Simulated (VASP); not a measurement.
# GdIn3 (Pm-3m) in VASP: notebook

GdIn3 is run at these levels: PBEsol+D3(BJ), PBEsol, BLYP+D3(BJ); tasks: single point, relaxation of cell and atoms.

Program: VASP 6.6.1. These are calculated values, not measurements. Logs are shortened: lines on timing, memory, paths and dates and some standing lists are left out, and cuts for length are marked.

## 1. The cell of the first run

The structure is cubic, space group Pm-3m (No. 221). The conventional cell has a = 4.508 Å, b = 4.508 Å, c = 4.508 Å, α = 90.00°, β = 90.00°, γ = 90.00°. Within 4.2 Å of Gd (site symmetry m-3m) lie 12 In at 3.19 Å. Within 4.2 Å of In (site symmetry 4/mmm) lie 4 Gd at 3.19 Å and 8 In at 3.19 Å.

## 2. Single point, PBEsol+D3(BJ), collinear spin, ferromagnetic start

INCAR

```
PREC     = Accurate       # precision mode
ENCUT    = 520            # plane-wave cutoff, eV
EDIFF    = 1E-6           # SCF threshold, eV
ISMEAR   = -1             # smearing method
SIGMA    = 0.15           # smearing width, eV
LREAL    = F              # projectors in reciprocal space
LASPH    = T              # aspherical terms in the spheres
NELM     = 150            # most SCF steps
ALGO     = Normal         # electronic algorithm
ISIF     = 2              # what is computed and relaxed
LWAVE    = F              # write WAVECAR
LCHARG   = F              # write CHGCAR
ISPIN    = 2              # spin polarisation
MAGMOM   = 4.9 0 0 0      # initial moments
LORBIT   = 11             # projections on sites
LMAXMIX  = 6              # l up to which the mixer works
GGA      = PS             # functional
IVDW     = 12             # dispersion correction
NBANDS   = 40             # bands
```

KPOINTS

```
Automatic mesh
0
Gamma
  5 5 5
```

POSCAR

```
GdIn3
1.0
    4.5081360348      0.0000000000      0.0000000000
    0.0000000000      4.5081360348      0.0000000000
    0.0000000000      0.0000000000      4.5081360348
Gd In
1 3
Direct
    0.0000000000      0.0000000000      0.0000000000
    0.5000000000      0.0000000000      0.5000000000
    0.0000000000      0.5000000000      0.5000000000
    0.5000000000      0.5000000000      0.0000000000
```

Potentials or basis: VASP PAW PBE potentials, release 64 (Gd, In_d).

Started as:

```sh
$ cat potpaw_PBE.64/Gd/POTCAR potpaw_PBE.64/In_d/POTCAR > POTCAR
$ mpirun -np 1 vasp_std > vasp.out
```

OUTCAR:

```text
PREC = Accurate
   ENCUT = 520
   EDIFF = 1E-6
   ISMEAR = -1
   LREAL = F
   LASPH = T
   NELM = 150
   ISIF = 2
   ISPIN = 2
   LORBIT = 11
   GGA = PS
   IVDW = 12
 IVDW          = 12

 ion  position               nearest neighbor table
   1  0.000  0.000  0.000-   2 3.19   3 3.19   4 3.19   2 3.19   3 3.19   3 3.19   4 3.19   3 3.19
                             2 3.19   4 3.19   2 3.19   4 3.19
   2  0.500  0.000  0.500-   1 3.19   3 3.19   4 3.19   1 3.19   4 3.19   3 3.19   4 3.19   4 3.19
                             1 3.19   3 3.19   1 3.19   3 3.19
   3  0.000  0.500  0.500-   1 3.19   2 3.19   4 3.19   1 3.19   4 3.19   1 3.19   2 3.19   1 3.19
                             2 3.19   4 3.19   4 3.19   2 3.19
   4  0.500  0.500  0.000-   1 3.19   2 3.19   3 3.19   2 3.19   3 3.19   1 3.19   2 3.19   2 3.19
                             1 3.19   3 3.19   3 3.19   1 3.19

  LATTYP: Found a simple cubic cell.
 ALAT       =     4.5081360348

  Lattice vectors:

 A1 = (   4.5081360348,   0.0000000000,   0.0000000000)
 A2 = (   0.0000000000,   4.5081360348,   0.0000000000)
 A3 = (   0.0000000000,   0.0000000000,   4.5081360348)

Analysis of symmetry for initial positions (statically):
=====================================================================
 Subroutine PRICEL returns:
 Original cell was already a primitive cell.

 Routine SETGRP: Setting up the symmetry group for a
 simple cubic supercell.

 Subroutine GETGRP returns: Found 48 space group operations
 (whereof 48 operations were pure point group operations)
 out of a pool of 48 trial point group operations.

The static configuration has the point symmetry O_h .

Analysis of symmetry for dynamics (positions and initial velocities):
=====================================================================
 Subroutine PRICEL returns:
 Original cell was already a primitive cell.

 Routine SETGRP: Setting up the symmetry group for a
 simple cubic supercell.

 Subroutine GETGRP returns: Found 48 space group operations
 (whereof 48 operations were pure point group operations)
 out of a pool of 48 trial point group operations.

The dynamic configuration has the point symmetry O_h .

Analysis of structural, dynamic, and magnetic symmetry:
=====================================================================
 Subroutine PRICEL returns:
 Original cell was already a primitive cell.

 Routine SETGRP: Setting up the symmetry group for a
 simple cubic supercell.

 Subroutine GETGRP returns: Found 48 space group operations
 (whereof 48 operations were pure point group operations)
 out of a pool of 48 trial point group operations.

The overall configuration has the point symmetry O_h .

 Subroutine INISYM returns: Found 48 space group operations
 (whereof 48 operations are pure point group operations),
 and found     1 'primitive' translations

----------------------------------------------------------------------------------------

                                     Primitive cell

  volume of cell :      91.6202

  direct lattice vectors                    reciprocal lattice vectors
     4.508136035  0.000000000  0.000000000     0.221821168  0.000000000  0.000000000
     0.000000000  4.508136035  0.000000000     0.000000000  0.221821168  0.000000000
     0.000000000  0.000000000  4.508136035     0.000000000  0.000000000  0.221821168

  length of vectors
     4.508136035  4.508136035  4.508136035     0.221821168  0.221821168  0.221821168

  position of ions in fractional coordinates (direct lattice)
     0.000000000  0.000000000  0.000000000
     0.500000000  0.000000000  0.500000000
     0.000000000  0.500000000  0.500000000
     0.500000000  0.500000000  0.000000000

  ion indices of the primitive-cell ions
   primitive index   ion index
                 1           1
                 2           2
                 3           3
                 4           4

[... 26 lines left out ...]
 Following reciprocal coordinates:
            Coordinates               Weight
  0.000000  0.000000  0.000000      1.000000
  0.200000  0.000000  0.000000      6.000000
  0.400000  0.000000  0.000000      6.000000
  0.200000  0.200000  0.000000     12.000000
  0.400000  0.200000  0.000000     24.000000
  0.400000  0.400000  0.000000     12.000000
  0.200000  0.200000  0.200000      8.000000
  0.400000  0.200000  0.200000     24.000000
  0.400000  0.400000  0.200000     24.000000
  0.400000  0.400000  0.400000      8.000000
   k-points           NKPTS =     10   k-points in BZ     NKDIM =     10   number of bands    NBANDS=     40
   number of dos      NEDOS =    301   number of ions     NIONS =      4
   total plane-waves  NPLWV =  46656
   dimension x,y,z NGX =    36 NGY =   36 NGZ =   36
   dimension x,y,z NGXF=    72 NGYF=   72 NGZF=   72
   ions per type =               1   3
   NGX,Y,Z   is equivalent  to a cutoff of  13.28, 13.28, 13.28 a.u.
   NGXF,Y,Z  is equivalent  to a cutoff of  26.55, 26.55, 26.55 a.u.
 SYSTEM =  unknown system
   PREC   = accura    normal or accurate (medium, high low for compatibility)
   ISTART =      0    job   : 0-new  1-cont  2-samecut
   ICHARG =      2    charge: 1-file 2-atom 10-const
   ISPIN  =      2    spin polarized calculation?
   LNONCOLLINEAR =      F non collinear calculations
   LSORBIT =      F    spin-orbit coupling
   LASPH  =      T    aspherical Exc in radial PAW
   ENCUT  =  520.0 eV  38.22 Ry    6.18 a.u.   8.38  8.38  8.38*2*pi/ulx,y,z
   NELM   =    150;   NELMIN=  2; NELMDL= -5     # of ELM steps
   EDIFF  = 0.1E-05   stopping-criterion for ELM
   LREAL  =      F    real-space projection
   EDIFFG = 0.1E-04   stopping-criterion for IOM
   NSW    =      0    number of steps for IOM
   IBRION =     -1    ionic relax: 0-MD 1-quasi-New 2-CG
   NFREE  =      0    steps in history (QN), initial steepest desc. (CG)
   ISIF   =      2    stress and relaxation
   ISYM   =      2    0-nonsym 1-usesym 2-fastsym
   POTIM  = 0.5000    time-step for ionic-motion
   TEBEG  =    0.0;   TEEND  =   0.0 temperature during run
   PSTRESS=    0.0 pullay stress
   NELECT =      57.0000    total number of electrons
   NUPDOWN=      -1.0000    fix difference up-down
   EMIN   =  10.00;   EMAX   =-10.00  energy-range for DOS
   EFERMI =   0.00;   METHOD = LEGACY
   ISMEAR =    -1;   SIGMA  =   0.15  broadening in eV -4-tet -1-fermi 0-gaus
   EFERMI_NEDOS =   21; number of points for ismear=-14 and -15
   IALGO  =     38    algorithm
   IMIX   =      4    mixing-type and parameters
     AMIX     =   0.40;   BMIX     =  1.00
     AMIX_MAG =   1.60;   BMIX_MAG =  1.00
  volume/ion in A,a.u.               =      22.91       154.57
  Fermi-wavevector in a.u.,A,eV,Ry     =   1.397557  2.640999 26.574420  1.953165
  Thomas-Fermi vector in A             =   2.520801
   LORBIT       =     11    0 simple, 1 ext, 2 COOP (PROOUT), +10 PAW based schemes
   GGA     = PS    functional components
   LHFCALC =     F    Hartree Fock is set to
   AEXX    =    0.0000 exact exchange contribution
   IVDW    =    12    specifies the selected vdW correction
   LEPSILON=     F    determine dielectric tensor
   LRPA    =     F    only Hartree local field effects (RPA)
 spin polarized calculation
  energy-cutoff  :      520.00
  volume of cell :       91.62
 maximum number of plane-waves:      2517
 NGX is ok and might be reduce to    36
   NGX = 17   NGY = 17   NGZ = 17

 number of electron      57.0000036 magnetization       6.9044500

 Free energy of the ion-electron system (eV)
  ---------------------------------------------------
  ext. energy  EPLUGINS =         0.00000000
  ---------------------------------------------------
  free energy    TOTEN  =       -23.02537314 eV

  energy without entropy =      -22.86816791  energy(sigma->0) =      -22.94677053

 E-fermi :   7.7929     XC(G=0): -11.2842

 val. band max:        7.7795957259   @ k =   0.2000   0.2000   0.0000
 cond. band min:       8.0501700422   @ k =   0.2000   0.2000   0.0000
 fundamental gap:      0.2705743163
 Fermi energy:         7.7929394197

 spin component 1

 k-point     1 :       0.0000    0.0000    0.0000
  band No.  band energies     occupation
      1     -36.9807      1.00000
      2     -14.4502      1.00000
      3     -14.4502      1.00000
      4     -14.4502      1.00000
      5      -6.9274      1.00000
      6      -6.9232      1.00000
[... 419 lines left out ...]
     39      12.9145      0.00000
     40      15.8998      0.00000
 Fermi energy:         7.7929394197

 spin component 2

 k-point     1 :       0.0000    0.0000    0.0000
  band No.  band energies     occupation
      1     -33.8903      1.00000
      2     -12.2689      1.00000
      3     -12.2689      1.00000
      4     -12.2689      1.00000
      5      -6.9354      1.00000
      6      -6.9325      1.00000
[... 419 lines left out ...]
     39      13.6789      0.00000
     40      15.9440      0.00000

------------------------ aborting loop because EDIFF is reached ----------------------------------------

 Edisp (eV)   -1.92559

 E8    (eV) :    -1.4091

  FORCE on cell =-STRESS in cart. coord.  units (eV):
  Direction    XX          YY          ZZ          XY          YZ          ZX
  --------------------------------------------------------------------------------------
  -------------------------------------------------------------------------------------
  Total      -0.04810    -0.04810    -0.04810     0.00000     0.00000     0.00000
  in kB      -0.84111    -0.84111    -0.84111     0.00000     0.00000     0.00000
  external pressure =       -0.84 kB  Pullay stress =        0.00 kB

 VOLUME and BASIS-vectors are now :
 -----------------------------------------------------------------------------
  energy-cutoff  :      520.00
  volume of cell :       91.62
      direct lattice vectors                 reciprocal lattice vectors
     4.508136035  0.000000000  0.000000000     0.221821168  0.000000000  0.000000000
     0.000000000  4.508136035  0.000000000     0.000000000  0.221821168  0.000000000
     0.000000000  0.000000000  4.508136035     0.000000000  0.000000000  0.221821168

 POSITION                                       TOTAL-FORCE (eV/Angst)
 -----------------------------------------------------------------------------------
      0.00000      0.00000      0.00000         0.000000      0.000000      0.000000
      2.25407      0.00000      2.25407         0.000000      0.000000      0.000000
      0.00000      2.25407      2.25407         0.000000      0.000000      0.000000
      2.25407      2.25407      0.00000         0.000000      0.000000      0.000000
 -----------------------------------------------------------------------------------
    total drift:                                0.000000      0.000000      0.000000

  FREE ENERGIE OF THE ION-ELECTRON SYSTEM (eV)
  ---------------------------------------------------
  free  energy   TOTEN  =       -24.9509614378 eV

  energy  without entropy=      -24.7937562042  energy(sigma->0) =      -24.87235882

 total charge

# of ion       s       p       d       f       tot
--------------------------------------------------
    1        2.022   5.575   0.648   7.021  15.265
    2        0.922   0.722   9.851   0.000  11.496
    3        0.922   0.722   9.851   0.000  11.496
    4        0.922   0.722   9.851   0.000  11.496
--------------------------------------------------
tot          4.788   7.741  30.202   7.021  49.752

 magnetization (x)

# of ion       s       p       d       f       tot
--------------------------------------------------
    1       -0.005  -0.072   0.091   6.752   6.766
    2       -0.016  -0.009  -0.000   0.000  -0.026
    3       -0.016  -0.009  -0.000   0.000  -0.026
    4       -0.016  -0.009  -0.000   0.000  -0.026
--------------------------------------------------
tot         -0.054  -0.101   0.090   6.752   6.688
```

Wall time 3.8 min (1 thread of Intel Xeon 8259CL, shared host); peak memory 0.28 GiB.

Results:

```yaml
Free_energy: -24.9510 eV
Pressure: -0.1 GPa
Net_moment: 6.90 μB per cell
Site_moments: Gd +6.77; In -0.03 μB
Valence_electrons_inside_the_program's_atomic_spheres: Gd 15.27; In 11.50
Dispersion_energy_per_atom: -0.481 eV
```

Levels at points of the mesh, in eV from the Fermi level:
Spin up:
```tsv
k point	band 30	band 31	band 32	band 33	band 34	band 35
(0.00, 0.00, 0.00)	-1.39	-1.39	-1.39	2.18	2.18	2.18
```
Spin down:
```tsv
k point	band 23	band 24	band 25	band 26	band 27	band 28
(0.00, 0.00, 0.00)	-1.45	-1.45	-1.45	0.71	0.71	0.71
```

Caveat: the PAW data sets were made with another functional, which shifts forces and pressure a little; spin-orbit coupling is left out, which moves the levels of the heavy elements; semilocal functionals describe open f shells poorly, which spoils levels, moments and volumes. The state reached can hang on the start; a lower one may exist.

[end of part 1 of 3]
